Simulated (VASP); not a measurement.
# Gap, carriers and strain in CaS (Fm-3m), part 6 of 8

Wanted: where the band edges of CaS lie, how heavy the carriers are and how strain moves the gap. The start is a cell from a database of measured crystal structures.

VASP 6.6.1, plane waves and PAW; the level of theory is named at each step.

So far, least gap on mesh and path (eV): step 3 (bands on a dense mesh, PBE) 2.35; step 5 (bands with spin-orbit coupling, PBE, spin-orbit coupling) 2.31; step 8 (bands on the mesh of the strain series, PBE) 2.35.

The database entry behind the starting cell differs from later determinations by our own check (0.1 to 0.3 % short, probably kX units), so it need not match the best structure at ambient conditions.

## Step 10: Bands of the strained cell, strain hydrostatic -0.5 %

Level of this step: PBE; plane waves and PAW (Ca_sv, S) (VASP).

The gap is read at the strained, relaxed geometry.

The input, INCAR:

```
SYSTEM = CaS
PREC = Accurate
ENCUT = 400
EDIFF = 1E-06
NELM = 100
ISMEAR = 0
SIGMA = 0.02
LREAL = .FALSE.
ALGO = Normal
GGA = PE
NBANDS = 20
LORBIT = 11
LWAVE = .FALSE.
LCHARG = .FALSE.
KPAR = 4
ISIF = 2
```

The input, POSCAR:

```
CaS
1.0
    0.0000000000      2.8287850000      2.8287850000
    2.8287850000      0.0000000000      2.8287850000
    2.8287850000      2.8287850000      0.0000000000
Ca S
1 1
Direct
    0.0000000000      0.0000000000      0.0000000000
    0.5000000000      0.5000000000      0.5000000000
```

The input, KPOINTS:

```
Automatic mesh
0
Gamma
8 8 8
0 0 0
```

The input, KPOINTS_OPT:

```
Line mode
16
Line-mode
Reciprocal
  0.00000000   0.00000000   0.00000000 GAMMA
  0.50000000   0.00000000   0.50000000 X

  0.50000000   0.00000000   0.50000000 X
  0.50000000   0.25000000   0.75000000 W

  0.50000000   0.25000000   0.75000000 W
  0.37500000   0.37500000   0.75000000 K

  0.37500000   0.37500000   0.75000000 K
  0.00000000   0.00000000   0.00000000 GAMMA

  0.00000000   0.00000000   0.00000000 GAMMA
  0.50000000   0.50000000   0.50000000 L

  0.50000000   0.50000000   0.50000000 L
  0.62500000   0.25000000   0.62500000 U

  0.62500000   0.25000000   0.62500000 U
  0.50000000   0.25000000   0.75000000 W

  0.50000000   0.25000000   0.75000000 W
  0.50000000   0.50000000   0.50000000 L

  0.50000000   0.50000000   0.50000000 L
  0.37500000   0.37500000   0.75000000 K

  0.62500000   0.25000000   0.62500000 U
  0.50000000   0.00000000   0.50000000 X
```

PAW data sets: Ca_sv and S (PBE family, release 64).

Command:

```
mpirun -np 4 vasp_std
```

Log:

```text
[... set-up lines as in an earlier step ...]
 entering main loop
       N       E                     dE             d eps       ncg     rms          rms(c)
DAV:   1     0.103713688236E+03    0.10371E+03   -0.63127E+03  1160   0.625E+02
DAV:   2    -0.633155700924E+01   -0.11005E+03   -0.10407E+03  1384   0.192E+02
DAV:   3    -0.104549125381E+02   -0.41234E+01   -0.40806E+01  1424   0.362E+01
DAV:   4    -0.106082132472E+02   -0.15330E+00   -0.15303E+00  1672   0.587E+00
DAV:   5    -0.106088972567E+02   -0.68401E-03   -0.68399E-03  1424   0.441E-01    0.507E+00
DAV:   6    -0.103582696837E+02    0.25063E+00   -0.22207E-01  1396   0.238E+00    0.335E+00
DAV:   7    -0.103496768747E+02    0.85928E-02   -0.85303E-02  1544   0.156E+00    0.184E+00
DAV:   8    -0.103562260690E+02   -0.65492E-02   -0.16029E-02  1348   0.884E-01    0.449E-01
DAV:   9    -0.103556532627E+02    0.57281E-03   -0.67829E-04  1316   0.258E-01    0.681E-02
DAV:  10    -0.103558909203E+02   -0.23766E-03   -0.17225E-04  1444   0.791E-02    0.221E-02
DAV:  11    -0.103559258761E+02   -0.34956E-04   -0.42595E-05  1304   0.379E-02    0.238E-02
DAV:  12    -0.103559263206E+02   -0.44449E-06   -0.27790E-06  1332   0.102E-02
   1 F= -.10355926E+02 E0= -.10355926E+02  d E =-.176002E-51
 Start KPOINTS_OPT (optional k-point list driver)
k-point batch [1-29\160]
       N       E                     dE             ncg
DAV:   1    -0.207596450466E+04   -0.12513E+05     1160
DAV:   2    -0.515904650030E+04   -0.30831E+04     1340
DAV:   3    -0.527144324992E+04   -0.11240E+03     1468
DAV:   4    -0.527494211494E+04   -0.34989E+01     1620
DAV:   5    -0.527496029385E+04   -0.18179E-01     1440
DAV:   6    -0.527496051474E+04   -0.22089E-03     1620
DAV:   7    -0.527496051598E+04   -0.12414E-05     1256
DAV:   8    -0.527496051605E+04   -0.65600E-07      844
[...]
k-point batch [146-160\160]
       N       E                     dE             ncg
DAV:   1     0.583768597361E+04   -0.90815E+04      600
DAV:   2     0.424166445803E+04   -0.15960E+04      716
DAV:   3     0.418426842481E+04   -0.57396E+02      792
DAV:   4     0.418239116217E+04   -0.18773E+01      804
DAV:   5     0.418238559080E+04   -0.55714E-02      784
DAV:   6     0.418238550285E+04   -0.87946E-04      780
DAV:   7     0.418238550209E+04   -0.75929E-06      664
```

Wall time 10 s (4 MPI ranks of AMD EPYC 9R45, shared host); peak memory 0.57 GiB.

From OUTCAR (step 10):

```text
   NELECT =      16.0000    total number of electrons

 E-fermi :   3.0802

 k-point     1 :       0.0000    0.0000    0.0000
  band No.  band energies     occupation
    ...
      4     -17.2411      2.00000
      5      -8.5217      2.00000
      6       2.8709      2.00000
      7       2.8709      2.00000
      8       2.8709      2.00000
      9       7.0310      0.00000
     10       7.0310      0.00000
     11       7.0310      0.00000
     12       7.1418      0.00000
     13       7.6438      0.00000
    ...

  Total        0.5382526      0.5382526      0.5382526      0.0000000      0.0000000      0.0000000
  in kB       19.0487667     19.0487667     19.0487667      0.0000000      0.0000000      0.0000000
  external PRESSURE =      19.0487667 kB  Pullay stress =       0.0000000 kB

 POSITION                                       TOTAL-FORCE (eV/Angst)
 -----------------------------------------------------------------------------------
      0.00000      0.00000      0.00000         0.000000      0.000000      0.000000
      2.82878      2.82878      2.82878        -0.000000     -0.000000     -0.000000
 -----------------------------------------------------------------------------------
    total drift:                                0.000000      0.000000      0.000000

  FREE ENERGIE OF THE ION-ELECTRON SYSTEM (eV)
  ---------------------------------------------------
  free  energy   TOTEN  =       -10.3559263206 eV

  energy  without entropy=      -10.3559263206  energy(sigma->0) =      -10.35592632

[... 8 parts as in an earlier step ...]

[... 9 further parts left out ...]
```

Numbers from this step:

```yaml
bands: 20
fermi_energy: 3.080 eV
pressure: 1.905 GPa
least_gap_on_mesh_and_path: 2.310 eV
least_direct_gap_on_mesh_and_path: 3.13 eV
```

The electronic bands at the labelled points (eV, zero at the valence-band top; v1 is the highest filled band, c1 the lowest empty one):

```csv
point,v3,v2,v1,c1,c2,c3,c4
Γ,0.00,0.00,0.00,4.16,4.16,4.16,4.27
0.47 of the way,-1.90,-0.50,-0.50,3.17,5.13,5.19,5.79
X,-2.32,-0.82,-0.82,2.31,5.64,6.12,6.87
0.47 of the way,-2.21,-1.19,-1.18,3.04,5.87,6.45,6.68
W,-1.82,-1.82,-1.59,4.85,4.85,6.06,6.52
0.47 of the way,-2.00,-1.85,-1.29,4.07,5.68,6.21,6.57
K,-2.08,-1.91,-1.05,3.67,6.37,6.50,6.50
0.53 of the way,-2.02,-0.87,-0.81,4.56,4.88,5.22,5.70
Γ,0.00,0.00,0.00,4.16,4.16,4.16,4.27
0.53 of the way,-2.01,-0.75,-0.75,4.34,5.09,5.09,6.40
L,-3.16,-1.20,-1.20,5.26,6.13,6.26,6.26
0.53 of the way,-2.75,-1.53,-1.15,4.79,5.84,6.26,6.88
U,-2.08,-1.91,-1.05,3.67,6.37,6.50,6.50
0.53 of the way,-2.00,-1.85,-1.29,4.07,5.68,6.21,6.57
W,-1.82,-1.82,-1.59,4.85,4.85,6.06,6.52
0.53 of the way,-2.74,-1.50,-1.20,5.03,5.41,6.48,6.86
L,-3.16,-1.20,-1.20,5.26,6.13,6.26,6.26
0.53 of the way,-2.75,-1.53,-1.15,4.79,5.84,6.26,6.88
K,-2.08,-1.91,-1.05,3.67,6.37,6.50,6.50
jump to U,-2.08,-1.91,-1.05,3.67,6.37,6.50,6.50
0.47 of the way,-2.25,-1.25,-0.90,2.78,5.95,6.52,6.73
X,-2.32,-0.82,-0.82,2.31,5.64,6.12,6.87
```

Of the projections kept (Ca, S), the largest for each band there; the rest of the weight can lie on other orbitals:

| point | v3 | v2 | v1 | c1 | c2 | c3 | c4 |
| --- | --- | --- | --- | --- | --- | --- | --- |
| Γ | S 0.98 | S 0.98 | S 0.98 | Ca 1.00 | Ca 1.00 | Ca 1.00 | S 0.64 |
| X | S 0.87 | S 0.94 | S 0.94 | Ca 1.00 | Ca 1.00 | Ca 0.83 | Ca 1.00 |
| W | S 0.87 | S 0.87 | S 0.85 | Ca 0.84 | Ca 0.84 | Ca 1.00 | Ca 0.94 |
| K | S 0.86 | S 0.86 | S 0.88 | Ca 0.87 | Ca 0.89 | Ca 1.00 | Ca 0.96 |
| Γ | S 0.98 | S 0.98 | S 0.98 | Ca 1.00 | Ca 1.00 | Ca 1.00 | S 0.64 |
| L | S 0.82 | S 0.82 | S 0.82 | Ca 0.50 | Ca 0.87 | Ca 0.98 | Ca 0.98 |

The electronic bands as a text plot (rows in eV, shown from -3.2 to 8.3 only):

```
    8.1 |           +    ++++            +++ ++ +    ++++++ +
    7.6 |   +  +        + ++ +          +   +  +      +   ++ +
    7.1 |       ++ +     +  ++         +     ++      +     ++ +
    6.6 |      ++++++++++     +       +++  +++++++++++++ ++ +++++
    6.2 |  + ++++++ ++++++++++ +        ++++++++++++  +++++++++ +
    5.7 | + + ++++++   +  +++        + +    +   +     +   ++   ++
    5.2 |   +++      ++    ++++++   + +  +++     +  +++++++
    4.7 |+++          +   +  +++++++ + ++   +     +++      +
    4.2 |+           + + +    +++++++++      +   +          +
    3.8 | ++        +   +                     +++            +
    3.3 |   +                                                 +
    2.8 |    ++    +                                           +
    2.3 |      ++++                                             +
    1.9 |
    1.4 |
    0.9 |
    0.4 |
   -0.1 |***                    *****
   -0.5 | * ****              ***   ***
   -1.0 |  *    ****    ******         **********    ************
   -1.5 |   *       ****   ** **     *     ***   ******* ***  *
   -2.0 |    *      *******           *       ******        ***
   -2.4 |     ******      ****         *     *      *       *  **
   -2.9 |                               *****        *******
         Γ       X    W  K        Γ      L     U  W     L   K|U X
```

The path shows an indirect gap of 2.31 eV (valence top at Γ, conduction bottom at X). The least direct gap is 3.13 eV.

## Step 11: Strained cell, atoms relaxed, strain hydrostatic 0.5 %

Changes to INCAR since step 10:

```diff
@@ -10,3 +10,3 @@
 GGA = PE
-NBANDS = 20
+NBANDS = 14
 LORBIT = 11
@@ -15,2 +15,5 @@
 KPAR = 4
+IBRION = 2
+NSW = 30
 ISIF = 2
+EDIFFG = -0.003
```

The input, POSCAR:

```
CaS
1.0
    0.0000000000      2.8572150000      2.8572150000
    2.8572150000      0.0000000000      2.8572150000
    2.8572150000      2.8572150000      0.0000000000
Ca S
1 1
Direct
    0.0000000000      0.0000000000      0.0000000000
    0.5000000000      0.5000000000      0.5000000000
```

KPOINTS is that of step 10.

Command:

```
mpirun -np 4 vasp_std
```

Log:

```text
[... set-up lines as in an earlier step ...]
 entering main loop
       N       E                     dE             d eps       ncg     rms          rms(c)
DAV:   1     0.967459542520E+02    0.96746E+02   -0.66696E+03   812   0.883E+02
DAV:   2    -0.625699969251E+01   -0.10300E+03   -0.97440E+02   998   0.241E+02
DAV:   3    -0.103921235838E+02   -0.41351E+01   -0.41038E+01  1084   0.471E+01
DAV:   4    -0.106217779957E+02   -0.22965E+00   -0.22946E+00  1222   0.959E+00
[...]
DAV:  10    -0.103646697360E+02   -0.26219E-03   -0.35622E-04  1090   0.137E-01    0.272E-02
DAV:  11    -0.103647093645E+02   -0.39628E-04   -0.83337E-05   878   0.799E-02    0.198E-02
DAV:  12    -0.103647087516E+02    0.61289E-06   -0.44669E-06  1090   0.147E-02
   1 F= -.10364709E+02 E0= -.10364709E+02  d E =-.103647E+02
[...]
reached required accuracy - stopping structural energy minimisation
```

Elapsed: 2.4 s, on 4 MPI ranks; peak memory 0.52 GiB.

OUTCAR, selected parts (step 11):

```text
  Total        0.0255595      0.0255595      0.0255595     -0.0000000      0.0000000      0.0000000
  in kB        0.8778190      0.8778190      0.8778190     -0.0000000      0.0000000      0.0000000
  external PRESSURE =       0.8778190 kB  Pullay stress =       0.0000000 kB

 POSITION                                       TOTAL-FORCE (eV/Angst)
 -----------------------------------------------------------------------------------
      0.00000      0.00000      0.00000        -0.000000      0.000000      0.000000
      2.85722      2.85722      2.85722         0.000000      0.000000      0.000000
 -----------------------------------------------------------------------------------
    total drift:                                0.000000      0.000000      0.000000

  FREE ENERGIE OF THE ION-ELECTRON SYSTEM (eV)
  ---------------------------------------------------
  free  energy   TOTEN  =       -10.3647087516 eV

  energy  without entropy=      -10.3647087516  energy(sigma->0) =      -10.36470875

[... 2 parts as in an earlier step ...]

[... 2 further parts left out ...]
[key lines of the parts left out:]
E-fermi :   2.7994
```

The forces vanish from the start, and no atom moves.

## Step 12: Bands of the strained cell, strain hydrostatic 0.5 %

Changes to INCAR since step 11:

```diff
@@ -10,3 +10,3 @@
 GGA = PE
-NBANDS = 14
+NBANDS = 20
 LORBIT = 11
@@ -15,5 +15,2 @@
 KPAR = 4
-IBRION = 2
-NSW = 30
 ISIF = 2
-EDIFFG = -0.003
```

POSCAR is that of step 11.

KPOINTS is that of step 11.

KPOINTS_OPT is that of step 10.

Command:

```
mpirun -np 4 vasp_std
```

Log:

```text
[... set-up lines as in an earlier step ...]
 entering main loop
       N       E                     dE             d eps       ncg     rms          rms(c)
DAV:   1     0.100745968808E+03    0.10075E+03   -0.61926E+03  1160   0.614E+02
DAV:   2    -0.635732325983E+01   -0.10710E+03   -0.10092E+03  1380   0.188E+02
DAV:   3    -0.104736196230E+02   -0.41163E+01   -0.40715E+01  1468   0.357E+01
DAV:   4    -0.106229893068E+02   -0.14937E+00   -0.14921E+00  1624   0.581E+00
[...]
DAV:  10    -0.103646691609E+02   -0.26068E-03   -0.18883E-04  1480   0.817E-02    0.209E-02
DAV:  11    -0.103647083191E+02   -0.39158E-04   -0.48733E-05  1280   0.390E-02    0.228E-02
DAV:  12    -0.103647089207E+02   -0.60162E-06   -0.33205E-06  1328   0.112E-02
   1 F= -.10364709E+02 E0= -.10364709E+02  d E =-.406627E-50
 Start KPOINTS_OPT (optional k-point list driver)
k-point batch [1-29\160]
       N       E                     dE             ncg
DAV:   1    -0.218002202519E+04   -0.12731E+05     1168
DAV:   2    -0.526606814863E+04   -0.30860E+04     1356
DAV:   3    -0.538263107592E+04   -0.11656E+03     1496
DAV:   4    -0.538652590494E+04   -0.38948E+01     1632
DAV:   5    -0.538654790799E+04   -0.22003E-01     1428
DAV:   6    -0.538654820777E+04   -0.29979E-03     1616
DAV:   7    -0.538654820919E+04   -0.14184E-05     1284
DAV:   8    -0.538654820926E+04   -0.66859E-07      848
[...]
k-point batch [146-160\160]
       N       E                     dE             ncg
DAV:   1     0.553460348436E+04   -0.89664E+04      600
DAV:   2     0.395636532223E+04   -0.15782E+04      724
DAV:   3     0.390043890692E+04   -0.55926E+02      776
DAV:   4     0.389867291139E+04   -0.17660E+01      812
DAV:   5     0.389866735760E+04   -0.55538E-02      760
DAV:   6     0.389866726525E+04   -0.92354E-04      820
DAV:   7     0.389866726461E+04   -0.63669E-06      640
```

Elapsed: 8.8 s, on 4 MPI ranks; peak memory 0.57 GiB.

From OUTCAR (step 12):

```text
  Total        0.0223012      0.0223012      0.0223012      0.0000000      0.0000000     -0.0000000
  in kB        0.7659137      0.7659137      0.7659137      0.0000000      0.0000000     -0.0000000
  external PRESSURE =       0.7659137 kB  Pullay stress =       0.0000000 kB

 POSITION                                       TOTAL-FORCE (eV/Angst)
 -----------------------------------------------------------------------------------
      0.00000      0.00000      0.00000         0.000000      0.000000     -0.000000
      2.85722      2.85722      2.85722         0.000000     -0.000000      0.000000
 -----------------------------------------------------------------------------------
    total drift:                                0.000000      0.000000      0.000000

  FREE ENERGIE OF THE ION-ELECTRON SYSTEM (eV)
  ---------------------------------------------------
  free  energy   TOTEN  =       -10.3647089207 eV

  energy  without entropy=      -10.3647089207  energy(sigma->0) =      -10.36470892

[... 2 parts as in an earlier step ...]

[... 1 further part left out ...]
[key lines of the parts left out:]
E-fermi :   2.8631
```

The run ends at a pressure of 0.08 GPa.

## Step 13: Strained cell, atoms relaxed, strain along x -0.5 %

Changes to INCAR since step 12:

```diff
@@ -10,3 +10,3 @@
 GGA = PE
-NBANDS = 20
+NBANDS = 14
 LORBIT = 11
@@ -15,2 +15,5 @@
 KPAR = 4
+IBRION = 2
+NSW = 30
 ISIF = 2
+EDIFFG = -0.003
```

The input, POSCAR:

```
CaS
1.0
    0.0000000000      2.8430000000      2.8430000000
    2.8287850000      0.0000000000      2.8430000000
    2.8287850000      2.8430000000      0.0000000000
Ca S
1 1
Direct
    0.0000000000      0.0000000000      0.0000000000
    0.5000000000      0.5000000000      0.5000000000
```

KPOINTS is that of step 12.

Command:

```
mpirun -np 4 vasp_std
```

Log:

```text
[... set-up lines as in an earlier step ...]
 entering main loop
       N       E                     dE             d eps       ncg     rms          rms(c)
DAV:   1     0.941590226358E+02    0.94159E+02   -0.67274E+03  1652   0.885E+02
DAV:   2    -0.639043104054E+01   -0.10055E+03   -0.96001E+02  2000   0.237E+02
DAV:   3    -0.104155064288E+02   -0.40251E+01   -0.39951E+01  2216   0.464E+01
DAV:   4    -0.106131856987E+02   -0.19768E+00   -0.19756E+00  2414   0.895E+00
[...]
DAV:  10    -0.103602873384E+02   -0.23918E-03   -0.33365E-04  2232   0.134E-01    0.268E-02
DAV:  11    -0.103603274186E+02   -0.40080E-04   -0.81448E-05  1808   0.800E-02    0.200E-02
DAV:  12    -0.103603268091E+02    0.60947E-06   -0.42913E-06  2218   0.143E-02
   1 F= -.10360327E+02 E0= -.10360327E+02  d E =-.103603E+02
[...]
reached required accuracy - stopping structural energy minimisation
```

The job ended after 3.6 s (4 MPI ranks; peak memory 0.55 GiB; 12 s of CPU time).

From OUTCAR (step 13):

```text
  Total        0.4732528      0.3130350      0.3130350      0.0000000      0.0000000     -0.0000000
  in kB       16.5813584     10.9678092     10.9678092      0.0000000      0.0000000     -0.0000000
  external PRESSURE =      12.8389923 kB  Pullay stress =       0.0000000 kB

 POSITION                                       TOTAL-FORCE (eV/Angst)
 -----------------------------------------------------------------------------------
      0.00000      0.00000      0.00000         0.000000      0.000000      0.000000
      2.82878      2.84300      2.84300        -0.000000      0.000000     -0.000000
 -----------------------------------------------------------------------------------
    total drift:                                0.000000      0.000000      0.000000

  FREE ENERGIE OF THE ION-ELECTRON SYSTEM (eV)
  ---------------------------------------------------
  free  energy   TOTEN  =       -10.3603268091 eV

  energy  without entropy=      -10.3603268091  energy(sigma->0) =      -10.36032681

[... 1 part as in an earlier step ...]

[... 3 further parts left out ...]
[key lines of the parts left out:]
E-fermi :   2.9589
```

The run keeps the 16 symmetry operations of its start, so it cannot find a distortion of lower symmetry.

The forces vanish from the start, and no atom moves.

(Continued in part 7 of 8.)

[Lines on the potential files, build, host, timing and source positions are cut from VASP's logs without a mark.]

[Logs are printed without paths, hosts, clocks, repeated set-up lines and the standing remarks that a program may print on its own settings, such as how far it seeks lower states.]

[Hosts, paths, dates, database ids (printed as entryN), source tags and the programs' standing remarks are cut or masked in the printed files.]

[In band tables of VASP the shares of atoms and orbitals are scaled to a sum of 1 inside the atoms' spheres.]

[Gaps and slopes under strain along one axis are those of the sampled path and mesh points; where strain splits equal valleys, another of them can be the edge.]
